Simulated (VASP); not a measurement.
# Li3Au (I4/mmm) in VASP: single point with PBEsol

Aim: the single point of Li3Au with PBEsol.

Everything below comes from runs of VASP 6.6.1. Logs are shortened: lines on timing, memory, paths and dates and some standing lists are left out, and cuts for length are marked.

### Step 1. The cell of the first run

The structure is tetragonal, space group I4/mmm (No. 139). The conventional cell has a = 4.052 Å, b = 4.052 Å, c = 7.602 Å, α = 90.00°, β = 90.00°, γ = 90.00°. Within 4.1 Å of Li (site symmetry -4m2) lie 14 Li at 2.78 to 4.05 Å and 4 Au at 2.78 Å. Li (site symmetry 4/mmm) has 12 Li at 2.78 to 4.05 Å and 6 Au at 2.87 to 3.80 Å within 4.1 Å. Within 4.1 Å of Au (site symmetry 4/mmm) lie 14 Li at 2.78 to 3.80 Å and 4 Au at 4.05 Å.

### Step 2. Single point, PBEsol

Input file INCAR:

```
PREC = Accurate ; ENCUT = 750
EDIFF = 1E-6 ; ISMEAR = 0
SIGMA = 0.05 ; LREAL = False
LASPH = True ; NELM = 120
ALGO = Normal ; ISIF = 2
LWAVE = False ; LCHARG = True
GGA = PS ; LELF = True
LVHAR = True ; NBANDS = 54
GGA_COMPAT = False
```

Input file KPOINTS:

```
regular mesh
0
Gamma
  2 2 4
```

Input file POSCAR:

```
Li3Au
1.0
   -4.0521000000      4.0521000000      7.6021400000
    4.0521000000     -4.0521000000      7.6021400000
    2.0260500000      2.0260500000     -3.8010700000
Li Au
12 4
Direct
    0.3750000000      0.1250000000      0.5000000000
    0.1250000000      0.3750000000      0.5000000000
    0.2500000000      0.2500000000      0.0000000000
    0.3750000000      0.6250000000      0.5000000000
    0.1250000000      0.8750000000      0.5000000000
    0.2500000000      0.7500000000      0.0000000000
    0.8750000000      0.1250000000      0.5000000000
    0.6250000000      0.3750000000      0.5000000000
    0.7500000000      0.2500000000      0.0000000000
    0.8750000000      0.6250000000      0.5000000000
    0.6250000000      0.8750000000      0.5000000000
    0.7500000000      0.7500000000      0.0000000000
    0.0000000000      0.0000000000      0.0000000000
    0.0000000000      0.5000000000      0.0000000000
    0.5000000000      0.0000000000      0.0000000000
    0.5000000000      0.5000000000      0.0000000000
```

Potentials or basis: VASP PAW PBE potentials, release 64 (Li_sv, Au).

Started as:

```console
cat potpaw_PBE.64/Li_sv/POTCAR potpaw_PBE.64/Au/POTCAR > POTCAR
mpirun -np 1 vasp_std > vasp.out
```

OUTCAR:

```text
PREC = Accurate
   ENCUT = 750
   EDIFF = 1E-6
   ISMEAR = 0
   LREAL = False
   LASPH = True
   NELM = 120
   ISIF = 2
   GGA = PS

 ion  position               nearest neighbor table
   1  0.375  0.125  0.500-  15 2.78  15 2.78  13 2.78  16 2.78
   2  0.125  0.375  0.500-  14 2.78  14 2.78  13 2.78  16 2.78
   3  0.250  0.250  0.000-  16 2.87  14 2.87  15 2.87  13 2.87
   4  0.375  0.625  0.500-  16 2.78  16 2.78  14 2.78  15 2.78
   5  0.125  0.875  0.500-  13 2.78  13 2.78  15 2.78  14 2.78
   6  0.250  0.750  0.000-  15 2.87  13 2.87  16 2.87  14 2.87
   7  0.875  0.125  0.500-  13 2.78  13 2.78  14 2.78  15 2.78
   8  0.625  0.375  0.500-  16 2.78  16 2.78  15 2.78  14 2.78
   9  0.750  0.250  0.000-  14 2.87  13 2.87  16 2.87  15 2.87
  10  0.875  0.625  0.500-  14 2.78  14 2.78  13 2.78  16 2.78
  11  0.625  0.875  0.500-  15 2.78  15 2.78  13 2.78  16 2.78
  12  0.750  0.750  0.000-  13 2.87  14 2.87  15 2.87  16 2.87
  13  0.000  0.000  0.000-   5 2.78   7 2.78   5 2.78   7 2.78   1 2.78   2 2.78  10 2.78  11 2.78
                             3 2.87   9 2.87   6 2.87  12 2.87
  14  0.000  0.500  0.000-   2 2.78  10 2.78   2 2.78  10 2.78   5 2.78   7 2.78   8 2.78   4 2.78
                             6 2.87  12 2.87   9 2.87   3 2.87
  15  0.500  0.000  0.000-   1 2.78  11 2.78   1 2.78  11 2.78   8 2.78   4 2.78   5 2.78   7 2.78
                             9 2.87  12 2.87   6 2.87   3 2.87
  16  0.500  0.500  0.000-   4 2.78   8 2.78   4 2.78   8 2.78   1 2.78   2 2.78  10 2.78  11 2.78
                             6 2.87   3 2.87  12 2.87   9 2.87

  Warning from LATTYP: Got some problem with cell dimensions!
  Tried to take original basis but could not verify dimensions!
  LATTYP: Found a base centered monoclinic cell.
 ALAT       =     9.5200609977
 B/A-ratio  =     1.2038861468
 C/A-ratio  =     0.5000000000
 COS(beta)  =    -0.2753290727

  Lattice vectors:

 A1 = (  -2.0260500000,   6.0781500000,   3.8010700000)
 A2 = (   6.0781500000,  -2.0260500000,   3.8010700000)
 A3 = (   2.0260500000,   2.0260500000,  -3.8010700000)

Analysis of symmetry for initial positions (statically):
=====================================================================
 Subroutine PRICEL returns following result:

  LATTYP: Found a body centered tetragonal cell.
 ALAT       =     4.0521000000
 C/A-ratio  =     1.8760988130

  Lattice vectors:

[... 148 lines left out ...]
   NSW    =      0    number of steps for IOM
   IBRION =     -1    ionic relax: 0-MD 1-quasi-New 2-CG
   NFREE  =      0    steps in history (QN), initial steepest desc. (CG)
   ISIF   =      2    stress and relaxation
   ISYM   =      2    0-nonsym 1-usesym 2-fastsym
   POTIM  = 0.5000    time-step for ionic-motion
   TEBEG  =    0.0;   TEEND  =   0.0 temperature during run
   PSTRESS=    0.0 pullay stress
   NELECT =      80.0000    total number of electrons
   NUPDOWN=      -1.0000    fix difference up-down
   EMIN   =  10.00;   EMAX   =-10.00  energy-range for DOS
   EFERMI =   0.00;   METHOD = LEGACY
   ISMEAR =     0;   SIGMA  =   0.05  broadening in eV -4-tet -1-fermi 0-gaus
   EFERMI_NEDOS =   21; number of points for ismear=-14 and -15
   IALGO  =     38    algorithm
   IMIX   =      4    mixing-type and parameters
     AMIX     =   0.40;   BMIX     =  1.00
     AMIX_MAG =   1.60;   BMIX_MAG =  1.00
  volume/ion in A,a.u.               =      15.60       105.29
  Fermi-wavevector in a.u.,A,eV,Ry     =   1.120287  2.117036 17.075907  1.255044
  Thomas-Fermi vector in A             =   2.256933
   LORBIT       =      0    0 simple, 1 ext, 2 COOP (PROOUT), +10 PAW based schemes
   GGA     = PS    functional components
   LHFCALC =     F    Hartree Fock is set to
   AEXX    =    0.0000 exact exchange contribution
   IVDW    =     0    specifies the selected vdW correction
   LEPSILON=     F    determine dielectric tensor
   LRPA    =     F    only Hartree local field effects (RPA)
 non-spin polarized calculation
 Gauss-broadening in eV      SIGMA  =   0.05
  energy-cutoff  :      750.00
  volume of cell :      249.65
 maximum number of plane-waves:     11664
 NGX is ok and might be reduce to    90
   NGX = 43   NGY = 43   NGZ = 21

 number of electron      80.0000000 magnetization

 Free energy of the ion-electron system (eV)
  ---------------------------------------------------
  ext. energy  EPLUGINS =         0.00000000
  ---------------------------------------------------
  free energy    TOTEN  =       -45.09196738 eV

  energy without entropy =      -45.07751604  energy(sigma->0) =      -45.08474171

 E-fermi :   3.6039     XC(G=0):  -9.1938

 val. band max:        3.5298925065   @ k =   0.5000   0.5000   0.2500
 cond. band min:       3.6154792606   @ k =   0.5000   0.0000   0.5000
 fundamental gap:      0.0855867540
 Fermi energy:         3.6038640391

 k-point     1 :       0.0000    0.0000    0.0000
  band No.  band energies     occupation
      1     -42.0632      2.00000
      2     -42.0614      2.00000
      3     -42.0614      2.00000
      4     -42.0608      2.00000
      5     -41.6934      2.00000
      6     -41.6809      2.00000
[... 484 lines left out ...]
     51       9.6456      0.00000
     52       9.6456      0.00000
 [bands above 52 left out]

------------------------ aborting loop because EDIFF is reached ----------------------------------------

  FORCE on cell =-STRESS in cart. coord.  units (eV):
  Direction    XX          YY          ZZ          XY          YZ          ZX
  --------------------------------------------------------------------------------------
  -------------------------------------------------------------------------------------
  Total       -3.3769476     -3.3769476     -0.6188341      0.0000172      0.0001157      0.0001158
  in kB      -21.6724860    -21.6724860     -3.9715374      0.0001103      0.0007423      0.0007430
  external PRESSURE =     -15.7721698 kB  Pullay stress =       0.0000000 kB

 VOLUME and BASIS-vectors are now :
 -----------------------------------------------------------------------------
  energy-cutoff  :      750.00
  volume of cell :      249.65
      direct lattice vectors                 reciprocal lattice vectors
    -4.052100000  4.052100000  7.602140000     0.000000000  0.123392809  0.065770954
     4.052100000 -4.052100000  7.602140000     0.123392809  0.000000000  0.065770954
     2.026050000  2.026050000 -3.801070000     0.246785617  0.246785617  0.000000000

 POSITION                                       TOTAL-FORCE (eV/Angst)
 -----------------------------------------------------------------------------------
     -0.00000      2.02605      1.90054        -0.000003      0.000003     -0.000000
      2.02605     -0.00000      1.90054         0.000003     -0.000003      0.000000
      0.00000      0.00000      3.80107        -0.000000     -0.000000     -0.000000
      2.02605      0.00000      5.70161        -0.000003      0.000003     -0.000000
      4.05210     -2.02605      5.70161         0.000003     -0.000003      0.000000
      2.02605     -2.02605      7.60214        -0.000000     -0.000000     -0.000000
[... 8 lines left out ...]
     -2.02605      2.02605      3.80107        -0.000000     -0.000000     -0.000000
      0.00000      0.00000      7.60214        -0.000000     -0.000000     -0.000000
 -----------------------------------------------------------------------------------
    total drift:                                0.000000      0.000000     -0.000000

  FREE ENERGIE OF THE ION-ELECTRON SYSTEM (eV)
  ---------------------------------------------------
  free  energy   TOTEN  =       -45.0919673773 eV

  energy  without entropy=      -45.0775160449  energy(sigma->0) =      -45.08474171
```

OSZICAR:

```text
N       E                     dE             d eps       ncg     rms          rms(c)
DAV:   1     0.685072845923E+03    0.68507E+03   -0.41553E+04   972   0.199E+03
DAV:   2     0.371517599877E+02   -0.64792E+03   -0.60089E+03   996   0.473E+02
DAV:   3    -0.333327393542E+02   -0.70484E+02   -0.68078E+02  1402   0.107E+02
DAV:   4    -0.476431773229E+02   -0.14310E+02   -0.14111E+02  1736   0.459E+01
DAV:   5    -0.492615627204E+02   -0.16184E+01   -0.16174E+01  1496   0.125E+01    0.130E+01
DAV:   6    -0.452831267321E+02    0.39784E+01   -0.25326E+01  1104   0.213E+01    0.427E+00
DAV:   7    -0.451507125702E+02    0.13241E+00   -0.14866E+00  1320   0.495E+00    0.129E+00
DAV:   8    -0.451019144230E+02    0.48798E-01   -0.83113E-02  1296   0.118E+00    0.568E-01
DAV:   9    -0.450918140650E+02    0.10100E-01   -0.32912E-02  1562   0.636E-01    0.168E-01
DAV:  10    -0.450919963595E+02   -0.18229E-03   -0.15034E-03  1352   0.157E-01    0.568E-02
DAV:  11    -0.450919640755E+02    0.32284E-04   -0.26784E-04  1212   0.691E-02    0.110E-02
DAV:  12    -0.450919670883E+02   -0.30128E-05   -0.29336E-05  1456   0.198E-02    0.450E-03
DAV:  13    -0.450919673773E+02   -0.28905E-06   -0.63323E-07   672   0.394E-03
   1 F= -.45091967E+02 E0= -.45084742E+02  d E =-.144513E-01
```

Wall time 3.6 min (1 thread of Intel Xeon 6975P-C (Granite Rapids), shared host); peak memory 0.77 GiB.

Results:

```
Free energy            : -45.0920 eV
Pressure               : -1.6 GPa
Band gap on the k mesh : zero (bands 40 and 41 overlap by 1.14 eV)
```

Stress tensor (GPa, compression positive):
```
-2.17  0.00  0.00
 0.00 -2.17  0.00
 0.00  0.00 -0.40
```

Caveat: the k points lie up to 0.44 Å⁻¹ apart, too coarse for converged energies and pressures of a metal; the PAW data sets were made with another functional, which shifts forces and pressure a little; spin-orbit coupling is left out, which moves the levels of the heavy elements.

The gap in the log of VASP goes by the Fermi energy; the results here count the filled bands.